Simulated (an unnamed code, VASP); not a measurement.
# Cross-check of TaN between VASP and the unnamed code

Wanted: the spread between two codes on one cell, functional and k mesh. The cell is taken from a series of runs on this material, whose earlier steps may have relaxed, scaled, displaced or heated it; both programs get it as it stands.

Method: plane waves, with VASP 6.6.1 beside it; PBEsol, in the unnamed code.

## (1) Set-up

The structure is trigonal, space group R-3m (No. 166). The conventional cell has a = 2.970 Å, b = 2.970 Å, c = 8.042 Å, α = 90.00°, β = 90.00°, γ = 120.00°. N has 6 Ta at 2.18 Å nearest. Ta has 6 N at 2.18 Å nearest. Farther neighbours and most contacts between anions are not listed.

## (2) VASP: zone-centre phonons, PBEsol

Second derivatives magnify differences that forces hide, and they need a tight electronic threshold.

Lines of VASP's logs that name or quote its potential files are left out.

INCAR

```
SYSTEM = TaN
PREC = Accurate
ENCUT = 600
EDIFF = 1E-08
NELM = 120
ISMEAR = 1
SIGMA = 0.2
LREAL = .FALSE.
ALGO = Normal
GGA = PS
NBANDS = 14
LASPH = .TRUE.
LORBIT = 11
LWAVE = .FALSE.
LCHARG = .FALSE.
ISIF = 2
IBRION = 8
GGA_COMPAT = .FALSE.
KPAR = 2
```

POSCAR

```
TaN
1.0
    0.1478374119      2.2477353875      2.2477353875
    2.2477353875      0.1478374119      2.2477353875
    2.2477353875      2.2477353875      0.1478374119
N Ta
1 1
Direct
    0.0000000000      0.0000000000      0.0000000000
    0.5000000000      0.5000000000      0.5000000000
```

KPOINTS

```
Automatic mesh
0
Gamma
16 16 16
0 0 0
```

Potentials, in the order of the species: N and Ta_pv (PBE family, release 64).

Command:

```
> mpirun -np 2 vasp_std
```

Numbers of over 12 decimals in the logs are rounded to 6 here.

Log:

```text
[banner, memory and clock lines left out]
running    2 mpi-ranks, on    1 nodes
 distrk:  each k-point on    1 cores,    2 groups
 distr:  one band on    1 cores,    1 groups

 POSCAR found type information on POSCAR N Ta
 POSCAR found :  2 types and       2 ions
|                                                                             |
|               ----> ADVICE to this user running VASP <----                  |
|                                                                             |
|     You enforced a specific xc type in the INCAR file but a different       |
|     [... a line on the potential file left out ...]
|     I HOPE YOU KNOW WHAT YOU ARE DOING!                                     |
|                                                                             |

 LDA part: xc-table for (Slater+PW92), standard interpolation
 POSCAR, INCAR and KPOINTS ok, starting setup
 FFT: planning ... GRIDC
 FFT: planning ... GRID_SOFT
 FFT: planning ... GRID
 WAVECAR not read
 entering main loop
       N       E                     dE             d eps       ncg     rms          rms(c)
DAV:   1     0.975145086928E+02    0.97515E+02   -0.97921E+03 11692   0.136E+03
DAV:   2    -0.225501150812E+02   -0.12006E+03   -0.11294E+03 14202   0.344E+02
DAV:   3    -0.259180747333E+02   -0.33680E+01   -0.33252E+01 13556   0.547E+01
DAV:   4    -0.259357426843E+02   -0.17668E-01   -0.17661E-01 13748   0.406E+00
DAV:   5    -0.259358590534E+02   -0.11637E-03   -0.11637E-03 13542   0.302E-01    0.261E+01
DAV:   6    -0.232596265114E+02    0.26762E+01   -0.56307E+00 14002   0.279E+01    0.110E+01
DAV:   7    -0.231830897709E+02    0.76537E-01   -0.39869E-01 14580   0.611E+00    0.744E+00
DAV:   8    -0.231499548113E+02    0.33135E-01   -0.12686E-01 14196   0.330E+00    0.157E+00
DAV:   9    -0.231453135739E+02    0.46412E-02   -0.12262E-02 13248   0.996E-01    0.297E-01
DAV:  10    -0.231452066899E+02    0.10688E-03   -0.52848E-04 15942   0.292E-01    0.107E-01
DAV:  11    -0.231451744756E+02    0.32214E-04   -0.55928E-05 13256   0.843E-02    0.141E-02
DAV:  12    -0.231451745550E+02   -0.79384E-07   -0.36129E-06 15066   0.197E-02    0.158E-03
DAV:  13    -0.231451744376E+02    0.11742E-06   -0.16395E-07 13128   0.342E-03    0.619E-04
DAV:  14    -0.231451743998E+02    0.37825E-07   -0.84845E-09 10530   0.120E-03    0.198E-04
DAV:  15    -0.231451743982E+02    0.15318E-08   -0.11128E-09  6894   0.515E-04
   1 F= -.23145174E+02 E0= -.23145198E+02  d E =0.695551E-04
 Linear response reoptimize wavefunctions to high precision
DAV:   1    -0.231451743974E+02    0.84538E-09   -0.10238E-10  9114   0.111E-04
DAV:   2    -0.231451743974E+02    0.56843E-11   -0.73576E-12  6630   0.356E-05
 Linear response DOF=           2
 Linear response progress:
  Degree of freedom:   1/  2
       N       E                     dE             d eps       ncg     rms          rms(c)
RMM:   1    -0.235947346013E+00   -0.23595E+00    0.14970E-01 69223   0.299E+00
RMM:   2    -0.231438013543E+00    0.45093E-02   -0.41572E-03 52354   0.531E-01    0.152E-01
RMM:   3    -0.232334294234E+00   -0.89628E-03   -0.89025E-04 47852   0.186E-01    0.769E-02
RMM:   4    -0.233690877904E+00   -0.13566E-02   -0.44213E-04 49113   0.129E-01    0.225E-02
RMM:   5    -0.233795313491E+00   -0.10444E-03   -0.20663E-05 55622   0.359E-02    0.284E-03
RMM:   6    -0.233799952743E+00   -0.46393E-05   -0.20725E-06 55615   0.791E-03    0.101E-03
RMM:   7    -0.233789063022E+00    0.10890E-04   -0.21618E-07 55589   0.237E-03    0.402E-04
RMM:   8    -0.233790685273E+00   -0.16223E-05   -0.35110E-08 60432   0.810E-04    0.117E-04
RMM:   9    -0.233789516553E+00    0.11687E-05   -0.67814E-09 58101   0.283E-04    0.290E-05
RMM:  10    -0.233789388155E+00    0.12840E-06   -0.22272E-09 63844   0.899E-05    0.151E-05
RMM:  11    -0.233789447961E+00   -0.59806E-07   -0.52516E-09 59864   0.317E-05    0.251E-06
RMM:  12    -0.233789473746E+00   -0.25785E-07   -0.10968E-08 59129   0.130E-05    0.358E-06
RMM:  13    -0.233789468485E+00    0.52609E-08   -0.12343E-08 48142   0.664E-06    0.897E-07
 first order change of Fermi-energy  -0.79827E-04
 force on displaced ion       1 direction 1 :  -9.700  -0.888  -0.888
 Linear response progress:
  Degree of freedom:   2/  2
       N       E                     dE             d eps       ncg     rms          rms(c)
RMM:   1    -0.135300961126E+00   -0.13530E+00    0.11426E+01 31875   0.246E+01
RMM:   2    -0.164237920343E+00   -0.28937E-01   -0.26597E-02 48697   0.149E+00    0.114E-01
RMM:   3    -0.163483521201E+00    0.75440E-03   -0.21711E-03 57708   0.300E-01    0.521E-02
RMM:   4    -0.162962542625E+00    0.52098E-03   -0.18629E-04 62503   0.954E-02    0.188E-02
RMM:   5    -0.162760368825E+00    0.20217E-03   -0.16574E-05 63058   0.258E-02    0.515E-03
RMM:   6    -0.162740661564E+00    0.19707E-04   -0.24147E-06 60255   0.880E-03    0.837E-04
RMM:   7    -0.162737169102E+00    0.34925E-05   -0.61087E-07 63200   0.257E-03    0.311E-04
RMM:   8    -0.162738857827E+00   -0.16887E-05   -0.23305E-07 66336   0.882E-04    0.106E-04
RMM:   9    -0.162739887665E+00   -0.10298E-05   -0.29469E-07 63703   0.334E-04    0.330E-05
RMM:  10    -0.162740225596E+00   -0.33793E-06   -0.11189E-07 61151   0.182E-04    0.854E-06
RMM:  11    -0.162740263423E+00   -0.37827E-07   -0.43841E-08 67410   0.911E-05    0.579E-06
RMM:  12    -0.162740291744E+00   -0.28321E-07   -0.10138E-08 62729   0.479E-05    0.142E-06
RMM:  13    -0.162740289479E+00    0.22654E-08   -0.36380E-10 58992   0.275E-05    0.800E-07
 first order change of Fermi-energy   0.25815E-03
 force on displaced ion       2 direction 1 :  -9.697  -0.890  -0.890
 Linear response finished
```

Hardware: 2 MPI ranks of Intel Xeon Platinum 8488C (Sapphire Rapids), shared host.

From OUTCAR (step 2):

```text
ion  position               nearest neighbor table
   1  0.000  0.000  0.000-   2 2.18   2 2.18   2 2.18   2 2.18   2 2.18   2 2.18
   2  0.500  0.500  0.500-   1 2.18   1 2.18   1 2.18   1 2.18   1 2.18   1 2.18

  LATTYP: Found a trigonal (rhomboedric) cell.
 ALAT       =     3.1822137962
 COS(alpha) =     0.5645506153

 Subroutine GETGRP returns: Found 12 space group operations
 (whereof 12 operations were pure point group operations)

The static configuration has the point symmetry D_3d.

 Found    417 irreducible k-points:

   k-points           NKPTS =    417   k-points in BZ     NKDIM =    417   number of bands    NBANDS=     14

   dimension x,y,z NGX =    28 NGY =   28 NGZ =   28
   dimension x,y,z NGXF=    56 NGYF=   56 NGZF=   56

   ENCUT  =  600.0 eV  44.10 Ry    6.64 a.u.   6.36  6.36  6.36*2*pi/ulx,y,z

   NELECT =      16.0000    total number of electrons

 k-points in reciprocal lattice and weights: Automatic mesh
   0.00000000  0.00000000  0.00000000       0.000
   0.06250000  0.00000000 -0.00000000       0.001
   0.12500000  0.00000000 -0.00000000       0.001
   0.18750000  0.00000000 -0.00000000       0.001
   0.25000000  0.00000000 -0.00000000       0.001
   0.31250000  0.00000000 -0.00000000       0.001
   0.37500000  0.00000000 -0.00000000       0.001
   0.43750000  0.00000000  0.00000000       0.001
   0.50000000  0.00000000 -0.00000000       0.001
[...]
-0.43750000  0.50000000  0.43750000       0.001
   0.50000000  0.50000000  0.50000000       0.000

 average (electrostatic) potential at core
       1 -60.9255       2 -34.1077

  Total        1.2766510      1.2766510      1.2766510     -0.5462334     -0.5462334     -0.5462334
  in kB       99.8984779     99.8984779     99.8984779    -42.7429906    -42.7429906    -42.7429906
  external PRESSURE =      99.8984779 kB  Pullay stress =       0.0000000 kB

  energy-cutoff  :      600.00
  volume of cell :       20.47
      direct lattice vectors                 reciprocal lattice vectors
     0.147837412  2.247735388  2.247735388    -0.245687844  0.230525768  0.230525768
     2.247735388  0.147837412  2.247735388     0.230525768 -0.245687844  0.230525768
     2.247735388  2.247735388  0.147837412     0.230525768  0.230525768 -0.245687844

 POSITION                                       TOTAL-FORCE (eV/Angst)
 -----------------------------------------------------------------------------------
      0.00000      0.00000      0.00000         0.000000     -0.000000      0.000000
      2.32165      2.32165      2.32165        -0.000000      0.000000     -0.000000
 -----------------------------------------------------------------------------------
    total drift:                                0.000000      0.000000      0.000000

 Eigenvectors and eigenvalues of the dynamical matrix
 ----------------------------------------------------

   1 f  =   14.691312 THz    92.308237 2PiTHz  490.049426 cm-1    60.758358 meV
             X         Y         Z           dx          dy          dz
      0.000000  0.000000  0.000000     0.556230    0.556230    0.556230
      2.321654  2.321654  2.321654    -0.154730   -0.154730   -0.154730

   2 f  =   12.873061 THz    80.883825 2PiTHz  429.399081 cm-1    53.238677 meV
             X         Y         Z           dx          dy          dz
      0.000000  0.000000  0.000000    -0.613498   -0.119663    0.733162
      2.321654  2.321654  2.321654     0.170597    0.033275   -0.203872

   3 f  =   12.873061 THz    80.883825 2PiTHz  429.399081 cm-1    53.238677 meV
             X         Y         Z           dx          dy          dz
      0.000000  0.000000  0.000000     0.492379   -0.777495    0.285116
      2.321654  2.321654  2.321654    -0.136917    0.216200   -0.079283

   4 f/i=    0.000161 THz     0.001011 2PiTHz    0.005369 cm-1     0.000666 meV
             X         Y         Z           dx          dy          dz
      0.000000  0.000000  0.000000    -0.154730   -0.154730   -0.154730
      2.321654  2.321654  2.321654    -0.556230   -0.556230   -0.556230

   5 f/i=    0.001106 THz     0.006951 2PiTHz    0.036899 cm-1     0.004575 meV
             X         Y         Z           dx          dy          dz
      0.000000  0.000000  0.000000    -0.049377    0.209238   -0.159861
      2.321654  2.321654  2.321654    -0.177569    0.752460   -0.574891

   6 f/i=    0.001106 THz     0.006951 2PiTHz    0.036899 cm-1     0.004575 meV
             X         Y         Z           dx          dy          dz
      0.000000  0.000000  0.000000    -0.213100    0.063788    0.149312
      2.321654  2.321654  2.321654    -0.766346    0.229394    0.536952

 ELASTIC MODULI CONTR FROM IONIC RELAXATION (kBar)
 Direction    XX          YY          ZZ          XY          YZ          ZX
 --------------------------------------------------------------------------------
 XX           0.0000      0.0000      0.0000      0.0000      0.0000      0.0000
 YY           0.0000      0.0000      0.0000      0.0000      0.0000      0.0000
 ZZ           0.0000      0.0000      0.0000      0.0000      0.0000      0.0000
 XY           0.0000      0.0000      0.0000      0.0000      0.0000      0.0000
 YZ           0.0000      0.0000      0.0000      0.0000      0.0000      0.0000
 ZX           0.0000      0.0000      0.0000      0.0000      0.0000      0.0000
 --------------------------------------------------------------------------------
```

## (3) the unnamed code: zone-centre phonons, PBEsol

The unnamed code runs on its PAW soft_1 files.

The same cell, functional, mesh and smearing now go to the unnamed code, which takes its cutoff from its data sets.

input.yaml

```yaml
crystal:
  lattice:
    - [0.1478374119, 2.2477353875, 2.2477353875]
    - [2.2477353875, 0.1478374119, 2.2477353875]
    - [2.2477353875, 2.2477353875, 0.1478374119]
  atoms:
    - { symbol: "N", position: [0.0, 0.0, 0.0] }
    - { symbol: Ta, position: [0.5, 0.5, 0.5] }
kpoints:
  mp_grid: { grid: [16, 16, 16] }
hamiltonian:
  xc: pbesol
  pseudopotentials: { kind: paw, paw: { folder: soft_1 }, xc_functional: pbe }
scf:
  occupations: { method: methfessel_paxton, width: 0.2 }
output:
  eigenvalues: true
phonons:
  method: dfpt
```

Command:

```
> dft run input.yaml --threads 4 --pin off --max-ram 10240MiB --backend cpu --events-out ev --progress --plain --runs-dir out
```

Log:

```text
Engine: dft, x86_64-unknown-linux-gnu
Pseudopotentials: kind: paw
Pseudopotential: N, paw, valence charge 5, recommended cutoff 420 eV (normal), soft_1/N.paw
Pseudopotential: Ta, paw, valence charge 13, recommended cutoff 420 eV (normal), soft_1/Ta.paw
Functional definition: PBEsol
  exchange = pbesol_x
  correlation = pbesol_c
Crystal: 2 atoms, lattice volume = 20.475 Å³
Basis set: ecut = 420 eV, 399 PW (Γ), exchange–correlation on 48×48×48 points (8 copies of the dense FFT grid, shifted against one another)
Bands: 13, of which v1, the nominal top of the filled ones, is band 9 counted from 1 (8 counted from 0)
Symmetry: 12 space group operations
k-points: 1098 of 4096 (irreducible under 2 space group operations, time reversal used)
Non-local potential: N, projectors of the file, l = 0: 2, l = 1: 2, l = 2: 1
Non-local potential: Ta, projectors of the file, l = 0: 3, l = 1: 2, l = 2: 2, l = 3: 1
PAW form: soft (Blöchl's): semilocal exchange-correlation on the pseudo side does not see the compensation charge
PAW frozen core: N, regenerated for the run's functional, and the local potential with it (the file was generated under x = pbe(κ = 0.804, μ = 0.219515), c = pbe(β = 0.066725))
PAW frozen core: Ta, regenerated for the run's functional, and the local potential with it (the file was generated under x = pbe(κ = 0.804, μ = 0.219515), c = pbe(β = 0.066725))
PAW one-centre angular grid: N, 110 points (default); XC on 64 Gauss nodes
PAW one-centre angular grid: Ta, 590 points (default); XC on 64 Gauss nodes
Initial density: superposition of atomic densities (chi_scale 0.1, normalization cell, long waves kept (reshape's long-wave potential 0.00 eV rms))
Initial wavefunctions: pseudopotential atomic-orbital guess
Functional: x = pbesol(κ = 0.804, μ = 0.123457), c = pbesol(β = 0.046)
SCF iter   1: F=—  HF=-10188.022420 eV  |F-HF|=—  |Δ(HF+E_count)|=         —  Δρ=5.09e-2  dr2=5.17e-1  ethr=3.10e-3  ⟨swp⟩=5.0  Hψ=153234  notcnv=0
automatic band count: the SCF goes on with 17 bands, as 13 were too few: the levels above may hold too much charge
preconditioner: auto → none  [metal: Δε(μ)=0.010 eV  Ē_g=16.273 eV  σ=0.200 eV  W_gap=0.04  n_scr=8 (ndim 8)  ℏωp=26.0 eV  f_vac=0.000  D(μ)=0.71/eV (n_scr^D=2)  sad-step TF]
SCF iter   2: F=—  HF=-10187.983857 eV  |F-HF|=—  |Δ(HF+E_count)|=   3.86e-2  S|Δr|=    0.00e0  Δρ=3.57e-2  dr2=2.87e-1  ethr=2.87e-3  ⟨swp⟩=1.0  Hψ=27450  notcnv=0
SCF iter   3: F=—  HF=-10187.916920 eV  |F-HF|=—  |Δ(HF+E_count)|=   6.69e-2  S|Δr|=    0.00e0  Δρ=2.87e-3  dr2=4.34e-4  ethr=1.59e-3  ⟨swp⟩=2.5  Hψ=25217  notcnv=0
SCF iter   4: F=—  HF=-10187.917176 eV  |F-HF|=—  |Δ(HF+E_count)|=   2.56e-4  S|Δr|=    0.00e0  Δρ=5.44e-4  dr2=6.52e-5  ethr=2.41e-6  ⟨swp⟩=2.6  Hψ=33345  notcnv=0  defer=1414
SCF iter   5: F=—  HF=-10187.917164 eV  |F-HF|=—  |Δ(HF+E_count)|=   1.16e-5  S|Δr|=    0.00e0  Δρ=7.46e-5  dr2=1.08e-6  ethr=3.62e-7  ⟨swp⟩=2.4  Hψ=22610  notcnv=0  defer=1414
SCF iter   6: F=—  HF=-10187.917164 eV  |F-HF|=—  |Δ(HF+E_count)|=   3.48e-7  S|Δr|=    0.00e0  Δρ=1.14e-5  dr2=5.56e-9  ethr=6.01e-9  ⟨swp⟩=2.4  Hψ=23818  notcnv=0  defer=1638
SCF iter   7: F=—  HF=-10187.917164 eV  |F-HF|=—  |Δ(HF+E_count)|=   3.68e-9  S|Δr|=    0.00e0  Δρ=9.85e-7  dr2=7.53e-11  ethr=3.09e-11  ⟨swp⟩=2.5  Hψ=24762  notcnv=0  defer=1638
SCF iter   8: F=-10187.917164 eV  HF=-10187.917164 eV  |F-HF|=3.64e-12  |Δ(HF+E_count)|=  1.82e-11  S|Δr|=    0.00e0  Δρ=1.25e-7  dr2=2.01e-12  ethr=1.00e-12  ⟨swp⟩=9.6  Hψ=85275  notcnv=0
SCF 1 converged in 8 iterations: F = -10187.917164 eV  dr2 = 2.01e-12
  greatest PAW one-centre occupation: 0.999 electrons in one spin orbital (limit 2), on the Ta atom at site 1 (counted from 0), in its partial waves of l = 0
DFPT response loops at Γ: preconditioner auto → Kerker (q_TF=auto, 2.670 Å⁻¹) (partly filled bands, converged f_vac=0.000); β = 1.00, the filter's whole step (`scf.mixing.beta` (0.50) is not read by the response loops under this deck's `scf.mixing.preconditioner`; to damp them name `kerker` or `kerker_dos`, under which they read `scf.mixing.beta`, and type it under 1.00, their step now; both keys bind the ground state too); Broyden in place of MSR1
SCF converged after 8 iterations
Stability not checked: this state was not tested for a lower state beside it, because cold or Methfessel-Paxton smearing, or corrected tetrahedra, fill the levels in a way that the test cannot read (fill_not_monotonic; see scf.lower_state_search)
Free energy (F): -10187.917164 eV
Harris-Foulkes:  -10187.917164 eV  (|F-HF|=3.64e-12)
Internal energy: -10187.917227 eV  (E = F + TS)
E sigma→0 (E₀):  -10187.917179 eV
Entropy (-TS):   0.000063 eV (0.032 meV/atom)
Fermi energy:    22.174026 eV
--- Per-component energies (eV) ---
  E_band       = -34.035928
  E_kinetic    = 527.468661
  E_local      = -544.262482  (includes V_loc(G=0)·N_el)
  E_nonlocal   = 26.668984
  E_hartree    = 196.524068
  E_xc         = -379.971296
  E_vxc        = -311.475605  (∫ρ·V_xc dr)
  E_paw        = -8304.891730  (= ΣΔE_a)
  E_vpaw       = -125.484492  (= ΣTr[D̂ρ^β])
  E_aug_tail   = 0.000904  (compensation charges beyond the density's cutoff)
  E_ewald      = -1709.696147
  E_core_change = 0.241812  (= ΣΔE_core)
  E_smearing   = 0.000063  (= −TS)
  E_closure    = -0.000000  (closes the sum)
  Σ components = -10187.917164   (vs F -10187.917164, Δ=0.00e0)
--- Band table (eV; the first three rows and the last of 1098) ---
  k-point 0: bands = [... 5 lower, 18.0276, 18.6818, 18.6818, 18.9036, 20.5144, 20.5144, 22.5420, 22.5420, ... 4 higher]
  k-point 1: bands = [... 5 lower, 17.6264, 18.1524, 18.3493, 19.1531, 20.6512, 20.6593, 22.9551, 22.9696, ... 4 higher]
  k-point 2: bands = [... 5 lower, 16.8319, 17.0951, 17.6388, 19.6019, 20.8681, 21.0388, 23.9609, 23.9751, ... 4 higher]
  k-point 1097: bands = [... 5 lower, 11.5440, 15.1676, 15.1676, 23.7742, 23.8074, 23.8074, 26.6587, 29.5883, ... 4 higher]
--- Phonons (Γ-DFPT): 2 representative perturbations + reference, on 1098 of 4096 k-points (Σ response iterations 6) ---
  k mesh reduced under 2 symmetry operations, with k and −k counted as one. Each operation leaves every solved perturbation unchanged. A smaller set is not used because it would not reduce the number of displacements times k-points to solve
  ASR residual: 8.337e-5 → 0.000e0 eV/Å²; symmetrization residual: 8.409e-7 eV/Å²
  ASR residual per site (eV/Å²): 5.63e-5 8.34e-5
  Γ frequencies (cm⁻¹): 0.00 0.00 0.00 427.98 427.98 488.18
  non-analytic LO–TO correction: not included (Born effective charges unavailable; polar crystals: no LO–TO splitting at Γ)
```

The job ended after 17 s (4 threads of Intel Xeon Platinum 8488C (Sapphire Rapids), shared host; peak memory 1.3 GiB).

## (4) Side by side

Known differences besides the potentials themselves: the data sets hold 18 valence electrons in the unnamed code (on its PAW soft_1 files) and 16 in VASP; the cutoff is 420 eV in the unnamed code and 600 eV in VASP; the unnamed code makes its cores anew for this functional, VASP keeps those of its PBE data sets. Total energies have different zeros and are not compared.

Both answers:

```
                  quantity  unnamed  VASP  difference
optical mode 1 to 2 (cm⁻¹)   428.0  429.4     -0.33 %
     optical mode 3 (cm⁻¹)   488.2  490.0     -0.38 %
```

Modes are paired by rising frequency, not by their patterns, so a pair may set unlike modes beside each other; they are those without the splitting of longitudinal modes.

## (5) Summary of results

* r.m.s. difference of the optical zone-centre modes, each program's sorted by frequency (zone-centre phonons, PBEsol): 1.6 cm⁻¹

What this shows: The r.m.s. difference of the optical zone-centre modes, each program's sorted by frequency is 1.6 cm⁻¹ (zone-centre phonons, PBEsol). The data sets hold unlike numbers of valence electrons (18 in the unnamed code and 16 in VASP), so part of the differences may come from the potentials. Such differences can come from data sets, numerical settings and the points named under the comparisons, not from the functional's error against experiment.

[Lines on the potential files, build, host, timing and source positions are cut from VASP's logs without a mark.]

[Logs are printed without paths, hosts, clocks, repeated set-up lines and the standing remarks that a program may print on its own settings, such as how far it seeks lower states.]

[Hosts, paths, dates, database ids (printed as entryN), source tags and the programs' standing remarks are cut or masked in the printed files.]

[VASP runs that did not converge can be left out without a line of their own.]
